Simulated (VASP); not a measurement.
# Ta2O5 (I-42m) in VASP: notebook

The runs below take Ta2O5 through single point, with PBEsol.

All numbers are computed with VASP 6.6.1; they aren't measurements. Logs are shortened: lines on timing, memory, paths and dates and some standing lists are left out, and cuts for length are marked.

## 1. The cell of the first run

It takes space group I-42m (No. 121, tetragonal). Conventional cell: a = 5.171 Å, b = 5.171 Å, c = 9.577 Å, α = 90.00°, β = 90.00°, γ = 90.00°. Within 2.5 Å of Ta (site symmetry 2mm) lie 5 O at 1.88 to 1.92 Å. Within 2.5 Å of O (site symmetry -42m) lie 2 Ta at 1.88 Å. Within 2.5 Å of O (site symmetry m) lie 2 Ta at 1.89 to 1.92 Å.

## 2. Single point, PBEsol (atoms displaced along a vibrational mode, the cell strained)

INCAR

```
  PREC = Accurate
  ENCUT = 700
  EDIFF = 1E-6
  ISMEAR = 0
  SIGMA = 0.05
  LREAL = F
  LASPH = T
  NELM = 120
  ALGO = Normal
  ISIF = 2
  LWAVE = F
  LCHARG = T
  GGA = PS
  LELF = T
  LVHAR = T
  NBANDS = 37
  GGA_COMPAT = F
```

KPOINTS

```
regular mesh
0
Gamma
  8 8 8
```

POSCAR

```
Ta2O5
1.0
   -2.5856631789      2.5856631789      4.7884217886
    2.5856631789     -2.5856631789      4.7884217886
    2.5856631789      2.5856631789     -4.7884217886
Ta O
2 5
Direct
    0.1967529825      0.1967529825      0.0000000000
    0.8032470175      0.8032470175      0.0000000000
    0.0000000000      0.0000000000      0.0000000000
    0.4918875552     -0.0249723018      0.0000000000
   -0.0249723018      0.4918875552      0.0000000000
    0.0249723018      0.0249723018      0.5168598571
    0.5081124448      0.5081124448      0.4831401429
```

Potentials or basis: VASP PAW PBE potentials, release 64 (Ta_sv_GW, O).

The run is started by

```sh
$ cat potpaw_PBE.64/Ta_sv_GW/POTCAR potpaw_PBE.64/O/POTCAR > POTCAR
$ mpirun -np 1 vasp_std > vasp.out
```

OUTCAR:

```text
PREC = Accurate
   ENCUT = 700
   EDIFF = 1E-6
   ISMEAR = 0
   LREAL = F
   LASPH = T
   NELM = 120
   ISIF = 2
   GGA = PS

 ion  position               nearest neighbor table
   1  0.197  0.197  0.000-   3 1.88   6 1.89   7 1.89   4 1.92   5 1.92
   2  0.803  0.803  0.000-   3 1.88   4 1.89   5 1.89   7 1.92   6 1.92
   3  0.000  0.000  0.000-   1 1.88   2 1.88
   4  0.492  0.975  0.000-   2 1.89   1 1.92
   5  0.975  0.492  0.000-   2 1.89   1 1.92
   6  0.025  0.025  0.517-   1 1.89   2 1.92
   7  0.508  0.508  0.483-   1 1.89   2 1.92

  LATTYP: Found a body centered tetragonal cell.
 ALAT       =     5.1713263578
 C/A-ratio  =     1.8519124330

  Lattice vectors:

 A1 = (  -2.5856631789,   2.5856631789,   4.7884217886)
 A2 = (   2.5856631789,  -2.5856631789,   4.7884217886)
 A3 = (   2.5856631789,   2.5856631789,  -4.7884217886)

Analysis of symmetry for initial positions (statically):
=====================================================================
 Subroutine PRICEL returns:
 Original cell was already a primitive cell.

 Routine SETGRP: Setting up the symmetry group for a
 body centered tetragonal supercell.

 Subroutine GETGRP returns: Found  8 space group operations
 (whereof  8 operations were pure point group operations)
 out of a pool of 16 trial point group operations.

The static configuration has the point symmetry D_2d.

Analysis of symmetry for dynamics (positions and initial velocities):
=====================================================================
 Subroutine PRICEL returns:
 Original cell was already a primitive cell.

 Routine SETGRP: Setting up the symmetry group for a
 body centered tetragonal supercell.

 Subroutine GETGRP returns: Found  8 space group operations
 (whereof  8 operations were pure point group operations)
 out of a pool of 16 trial point group operations.

The dynamic configuration has the point symmetry D_2d.

 Subroutine INISYM returns: Found  8 space group operations
 (whereof  8 operations are pure point group operations),
 and found     1 'primitive' translations

----------------------------------------------------------------------------------------

                                     Primitive cell

  volume of cell :     128.0549

  direct lattice vectors                    reciprocal lattice vectors
    -2.585663179  2.585663179  4.788421789     0.000000000  0.193373988  0.104418537
     2.585663179 -2.585663179  4.788421789     0.193373988  0.000000000  0.104418537
     2.585663179  2.585663179 -4.788421789     0.193373988  0.193373988  0.000000000

  length of vectors
     6.024972313  6.024972313  6.024972313     0.219765170  0.219765170  0.273472116

  position of ions in fractional coordinates (direct lattice)
     0.196752983  0.196752983  0.000000000
     0.803247017  0.803247017  0.000000000
     0.000000000  0.000000000  0.000000000
     0.491887555  0.975027698  0.000000000
     0.975027698  0.491887555  0.000000000
     0.024972302  0.024972302  0.516859857
     0.508112445  0.508112445  0.483140143

  ion indices of the primitive-cell ions
   primitive index   ion index
                 1           1
                 2           2
                 3           3
                 4           4
                 5           5
                 6           6
                 7           7

----------------------------------------------------------------------------------------

 KPOINTS: regular mesh

Automatic generation of k-mesh.
 Grid dimensions read from file:
 generate k-points for:    8    8    8

 Generating k-lattice:

  Cartesian coordinates                     Fractional coordinates (reciprocal lattice)
     0.000000000  0.024171748  0.013052317     0.125000000  0.000000000  0.000000000
     0.024171748  0.000000000  0.013052317     0.000000000  0.125000000  0.000000000
     0.024171748  0.024171748  0.000000000     0.000000000  0.000000000  0.125000000

  Length of vectors
     0.027470646  0.027470646  0.034184015

  Shift w.r.t. Gamma in fractional coordinates (k-lattice)
     0.000000000  0.000000000  0.000000000

 Subroutine IBZKPT returns following result:
 ===========================================

 Found     59 irreducible k-points:

 Following reciprocal coordinates:
            Coordinates               Weight
  0.000000  0.000000  0.000000      1.000000
  0.125000  0.000000  0.000000      8.000000
  0.250000  0.000000  0.000000      8.000000
  0.375000  0.000000 -0.000000      8.000000
  0.500000  0.000000  0.000000      4.000000
  0.125000  0.125000  0.000000      8.000000
[... 16 lines left out ...]
  0.250000  0.125000  0.125000     16.000000
  0.375000  0.125000  0.125000      8.000000
 [... further k-points ...]
   k-points           NKPTS =     59   k-points in BZ     NKDIM =     59   number of bands    NBANDS=     37
   number of dos      NEDOS =    301   number of ions     NIONS =      7
   total plane-waves  NPLWV = 157464
   dimension x,y,z NGX =    54 NGY =   54 NGZ =   54
   dimension x,y,z NGXF=   108 NGYF=  108 NGZF=  108
   ions per type =               2   5
   NGX,Y,Z   is equivalent  to a cutoff of  14.90, 14.90, 14.90 a.u.
   NGXF,Y,Z  is equivalent  to a cutoff of  29.80, 29.80, 29.80 a.u.
 SYSTEM =  unknown system
   PREC   = accura    normal or accurate (medium, high low for compatibility)
   ISTART =      0    job   : 0-new  1-cont  2-samecut
   ICHARG =      2    charge: 1-file 2-atom 10-const
   ISPIN  =      1    spin polarized calculation?
   LNONCOLLINEAR =      F non collinear calculations
   LSORBIT =      F    spin-orbit coupling
   LASPH  =      T    aspherical Exc in radial PAW
   ENCUT  =  700.0 eV  51.45 Ry    7.17 a.u.  13.00 13.00 13.00*2*pi/ulx,y,z
   NELM   =    120;   NELMIN=  2; NELMDL= -5     # of ELM steps
   EDIFF  = 0.1E-05   stopping-criterion for ELM
   LREAL  =      F    real-space projection
   EDIFFG = 0.1E-04   stopping-criterion for IOM
   NSW    =      0    number of steps for IOM
   IBRION =     -1    ionic relax: 0-MD 1-quasi-New 2-CG
   NFREE  =      0    steps in history (QN), initial steepest desc. (CG)
   ISIF   =      2    stress and relaxation
   ISYM   =      2    0-nonsym 1-usesym 2-fastsym
   POTIM  = 0.5000    time-step for ionic-motion
   TEBEG  =    0.0;   TEEND  =   0.0 temperature during run
   PSTRESS=    0.0 pullay stress
   NELECT =      56.0000    total number of electrons
   NUPDOWN=      -1.0000    fix difference up-down
   EMIN   =  10.00;   EMAX   =-10.00  energy-range for DOS
   EFERMI =   0.00;   METHOD = LEGACY
   ISMEAR =     0;   SIGMA  =   0.05  broadening in eV -4-tet -1-fermi 0-gaus
   EFERMI_NEDOS =   21; number of points for ismear=-14 and -15
   IALGO  =     38    algorithm
   IMIX   =      4    mixing-type and parameters
     AMIX     =   0.40;   BMIX     =  1.00
     AMIX_MAG =   1.60;   BMIX_MAG =  1.00
  volume/ion in A,a.u.               =      18.29       123.45
  Fermi-wavevector in a.u.,A,eV,Ry     =   1.242621  2.348213 21.008856  1.544107
  Thomas-Fermi vector in A             =   2.376968
   LORBIT       =      0    0 simple, 1 ext, 2 COOP (PROOUT), +10 PAW based schemes
   GGA     = PS    functional components
   LHFCALC =     F    Hartree Fock is set to
   AEXX    =    0.0000 exact exchange contribution
   IVDW    =     0    specifies the selected vdW correction
   LEPSILON=     F    determine dielectric tensor
   LRPA    =     F    only Hartree local field effects (RPA)
 non-spin polarized calculation
 Gauss-broadening in eV      SIGMA  =   0.05
  energy-cutoff  :      700.00
  volume of cell :      128.05
 maximum number of plane-waves:      5422
 NGX is ok and might be reduce to    54
   NGX = 25   NGY = 25   NGZ = 25

 number of electron      56.0000002 magnetization

 Free energy of the ion-electron system (eV)
  ---------------------------------------------------
  ext. energy  EPLUGINS =         0.00000000
  ---------------------------------------------------
  free energy    TOTEN  =       -75.36090051 eV

  energy without entropy =      -75.36090051  energy(sigma->0) =      -75.36090051

 E-fermi :   1.5848     XC(G=0):  -8.4381

 val. band max:        1.2498541634   @ k =   0.5000   0.5000   0.5000
 cond. band min:       3.0651988001   @ k =   0.0000   0.0000   0.0000
 fundamental gap:      1.8153446367
 Fermi energy:         1.5847837880

 k-point     1 :       0.0000    0.0000    0.0000
  band No.  band energies     occupation
      1     -66.8404      2.00000
      2     -66.8369      2.00000
      3     -33.6557      2.00000
      4     -33.5428      2.00000
      5     -33.4961      2.00000
      6     -33.4961      2.00000
[... 29 lines left out ...]
     36       8.0519      0.00000
     37       8.0519      0.00000

 k-point     2 :       0.1250    0.0000    0.0000
  band No.  band energies     occupation
      1     -66.8403      2.00000
      2     -66.8371      2.00000
      3     -33.6554      2.00000
      4     -33.5460      2.00000
      5     -33.4912      2.00000
      6     -33.4890      2.00000
[... 29 lines left out ...]
     36       7.8998      0.00000
     37       8.2738      0.00000

 k-point     3 :       0.2500    0.0000    0.0000
  band No.  band energies     occupation
      1     -66.8399      2.00000
      2     -66.8374      2.00000
      3     -33.6547      2.00000
      4     -33.5513      2.00000
      5     -33.4772      2.00000
      6     -33.4723      2.00000
[... 29 lines left out ...]
     36       7.5635      0.00000
     37       8.3568      0.00000

 k-point     4 :       0.3750    0.0000   -0.0000
  band No.  band energies     occupation
      1     -66.8394      2.00000
      2     -66.8379      2.00000
      3     -33.6542      2.00000
      4     -33.5548      2.00000
      5     -33.4572      2.00000
      6     -33.4522      2.00000
[... 29 lines left out ...]
     36       7.3999      0.00000
     37       7.9078      0.00000
[... 683 lines left out ...]
      1     -66.8397      2.00000
      2     -66.8377      2.00000
      3     -33.6541      2.00000
      4     -33.5502      2.00000
      5     -33.5005      2.00000
      6     -33.4419      2.00000
[... 29 lines left out ...]
     36       7.8415      0.00000
     37       8.2108      0.00000

 k-point    23 :       0.2500    0.1250    0.1250
  band No.  band energies     occupation
      1     -66.8393      2.00000
      2     -66.8381      2.00000
      3     -33.6528      2.00000
      4     -33.5520      2.00000
      5     -33.4963      2.00000
      6     -33.4607      2.00000
[... 29 lines left out ...]
     36       7.5619      0.00000
     37       7.9618      0.00000

 k-point    24 :       0.3750    0.1250    0.1250
  band No.  band energies     occupation
      1     -66.8391      2.00000
      2     -66.8383      2.00000
      3     -33.6522      2.00000
      4     -33.5532      2.00000
      5     -33.4827      2.00000
      6     -33.4807      2.00000
[... 29 lines left out ...]
     36       7.2382      0.00000
     37       8.0669      0.00000

 [... further k-points ...]

------------------------ aborting loop because EDIFF is reached ----------------------------------------

  FORCE on cell =-STRESS in cart. coord.  units (eV):
  Direction    XX          YY          ZZ          XY          YZ          ZX
  --------------------------------------------------------------------------------------
  -------------------------------------------------------------------------------------
  Total        3.7736737      3.7736737      1.3710937      0.0000000     -0.0000000      0.0000000
  in kB       47.2148526     47.2148526     17.1546333      0.0000000     -0.0000000      0.0000000
  external PRESSURE =      37.1947795 kB  Pullay stress =       0.0000000 kB

 VOLUME and BASIS-vectors are now :
 -----------------------------------------------------------------------------
  energy-cutoff  :      700.00
  volume of cell :      128.05
      direct lattice vectors                 reciprocal lattice vectors
    -2.585663179  2.585663179  4.788421789     0.000000000  0.193373988  0.104418537
     2.585663179 -2.585663179  4.788421789     0.193373988  0.000000000  0.104418537
     2.585663179  2.585663179 -4.788421789     0.193373988  0.193373988  0.000000000

 POSITION                                       TOTAL-FORCE (eV/Angst)
 -----------------------------------------------------------------------------------
      0.00000      0.00000      1.88427         0.000000      0.000000     -0.346413
      0.00000      0.00000      7.69257         0.000000      0.000000      0.346413
      0.00000      0.00000      0.00000         0.000000      0.000000     -0.000000
      1.24924     -1.24924      7.02421        -0.071685      0.071685     -0.358883
     -1.24924      1.24924      7.02421         0.071685     -0.071685     -0.358883
      1.33643      1.33643     -2.23579         0.071685      0.071685      0.358883
      1.24924      1.24924      2.55263        -0.071685     -0.071685      0.358883
 -----------------------------------------------------------------------------------
    total drift:                                0.000000      0.000000     -0.000000

  FREE ENERGIE OF THE ION-ELECTRON SYSTEM (eV)
  ---------------------------------------------------
  free  energy   TOTEN  =       -75.3609005096 eV

  energy  without entropy=      -75.3609005096  energy(sigma->0) =      -75.36090051
```

Wall time 14 min (1 thread of Intel Xeon Platinum 8375C at 2.90GHz (Ice Lake), shared host); peak memory 0.64 GiB.

Results:

```yaml
Free_energy: -75.3609 eV
Pressure: 3.7 GPa
Largest_force: 0.373 eV/Å
Band_gap_on_the_k_mesh: 1.82 eV (least direct gap 1.82 eV)
```

Forces in eV/Å, atoms in the order of the input:
```
Ta   0.000  0.000 -0.346
Ta   0.000  0.000  0.346
O    0.000  0.000  0.000
O   -0.072  0.072 -0.359
O    0.072 -0.072 -0.359
O    0.072  0.072  0.359
O   -0.072 -0.072  0.359
```

Caveat: the cell differs from its parent crystal (atoms displaced along a vibrational mode, the cell strained); the cell stands under pressure; the PAW data sets were made with another functional, which shifts forces and pressure a little; spin-orbit coupling is left out, which moves the levels of the heavy elements. A k mesh can miss the band edges.

## 3. Single point, PBEsol (atoms displaced along a vibrational mode, the cell strained)

INCAR

```
ALGO = Normal
EDIFF = 1E-6
ENCUT = 520
GGA = PS
ISIF = 2
ISMEAR = 0
LASPH = T
LCHARG = T
LELF = T
LREAL = F
LVHAR = T
LWAVE = F
NBANDS = 35
NELM = 80
PREC = Accurate
SIGMA = 0.05
```

KPOINTS

```
k-points
0
Gamma
  8 8 8
```

Edit POSCAR of step 2 so:

```diff
@@ -2,5 +2,5 @@
 1.0
-   -2.5856631789      2.5856631789      4.7884217886
-    2.5856631789     -2.5856631789      4.7884217886
-    2.5856631789      2.5856631789     -4.7884217886
+   -2.6904838206      2.6904838206      4.7884217886
+    2.6904838206     -2.6904838206      4.7884217886
+    2.6904838206      2.6904838206     -4.7884217886
 Ta O
```

Potentials or basis: VASP PAW PBE potentials, release 64 (Ta_pv, O).

The run is started by

```sh
$ cat potpaw_PBE.64/Ta_pv/POTCAR potpaw_PBE.64/O/POTCAR > POTCAR
$ mpirun -np 1 vasp_std > vasp.out
```

Run time: 7.4 min. Hardware: 1 thread of Intel Xeon Platinum 8488C (Sapphire Rapids), shared host; peak memory 0.45 GiB.

Results (log left out):

| Item | Value |
| --- | --- |
| Free energy | -69.8646 eV |
| Pressure | -9.0 GPa |
| Largest force | 1.555 eV/Å |
| Band gap on the k mesh | 1.60 eV |

Forces on the atoms (eV/Å):
```
Ta   0.000  0.000  1.555
Ta   0.000  0.000 -1.555
O    0.000  0.000  0.000
O   -0.064  0.064  0.048
O    0.064 -0.064  0.048
O    0.064  0.064 -0.048
O   -0.064 -0.064 -0.048
```

Stress tensor (GPa, compression positive):
```
-12.38   0.00   0.00
  0.00 -12.38   0.00
  0.00   0.00  -2.16
```

Levels at points of the mesh, in eV from the valence-band top:
| k point | band 23 | band 24 | band 25 | band 26 | band 27 | band 28 | band 29 | band 30 |
| --- | --- | --- | --- | --- | --- | --- | --- | --- |
| (0.00, 0.00, 0.00) | -1.47 | -1.11 | -1.11 | 0.00 | 1.60 | 2.16 | 2.16 | 2.92 |
| (0.50, 0.00, 0.00) | -2.20 | -1.79 | -0.69 | -0.69 | 2.73 | 3.07 | 3.81 | 3.90 |
| (0.50, 0.50, 0.00) | -2.19 | -2.15 | -1.74 | -1.65 | 2.10 | 3.82 | 3.92 | 4.27 |
| (0.50, 0.50, 0.50) | -1.42 | -1.11 | -1.11 | 0.00 | 1.71 | 3.76 | 3.76 | 4.64 |

Caveat: the cell differs from its parent crystal (atoms displaced along a vibrational mode, the cell strained); the stress differs along the axes, from -12 to -2 GPa; the PAW data sets were made with another functional, which shifts forces and pressure a little; spin-orbit coupling is left out, which moves the levels of the heavy elements.

(Part 1 of 2 ends here.)
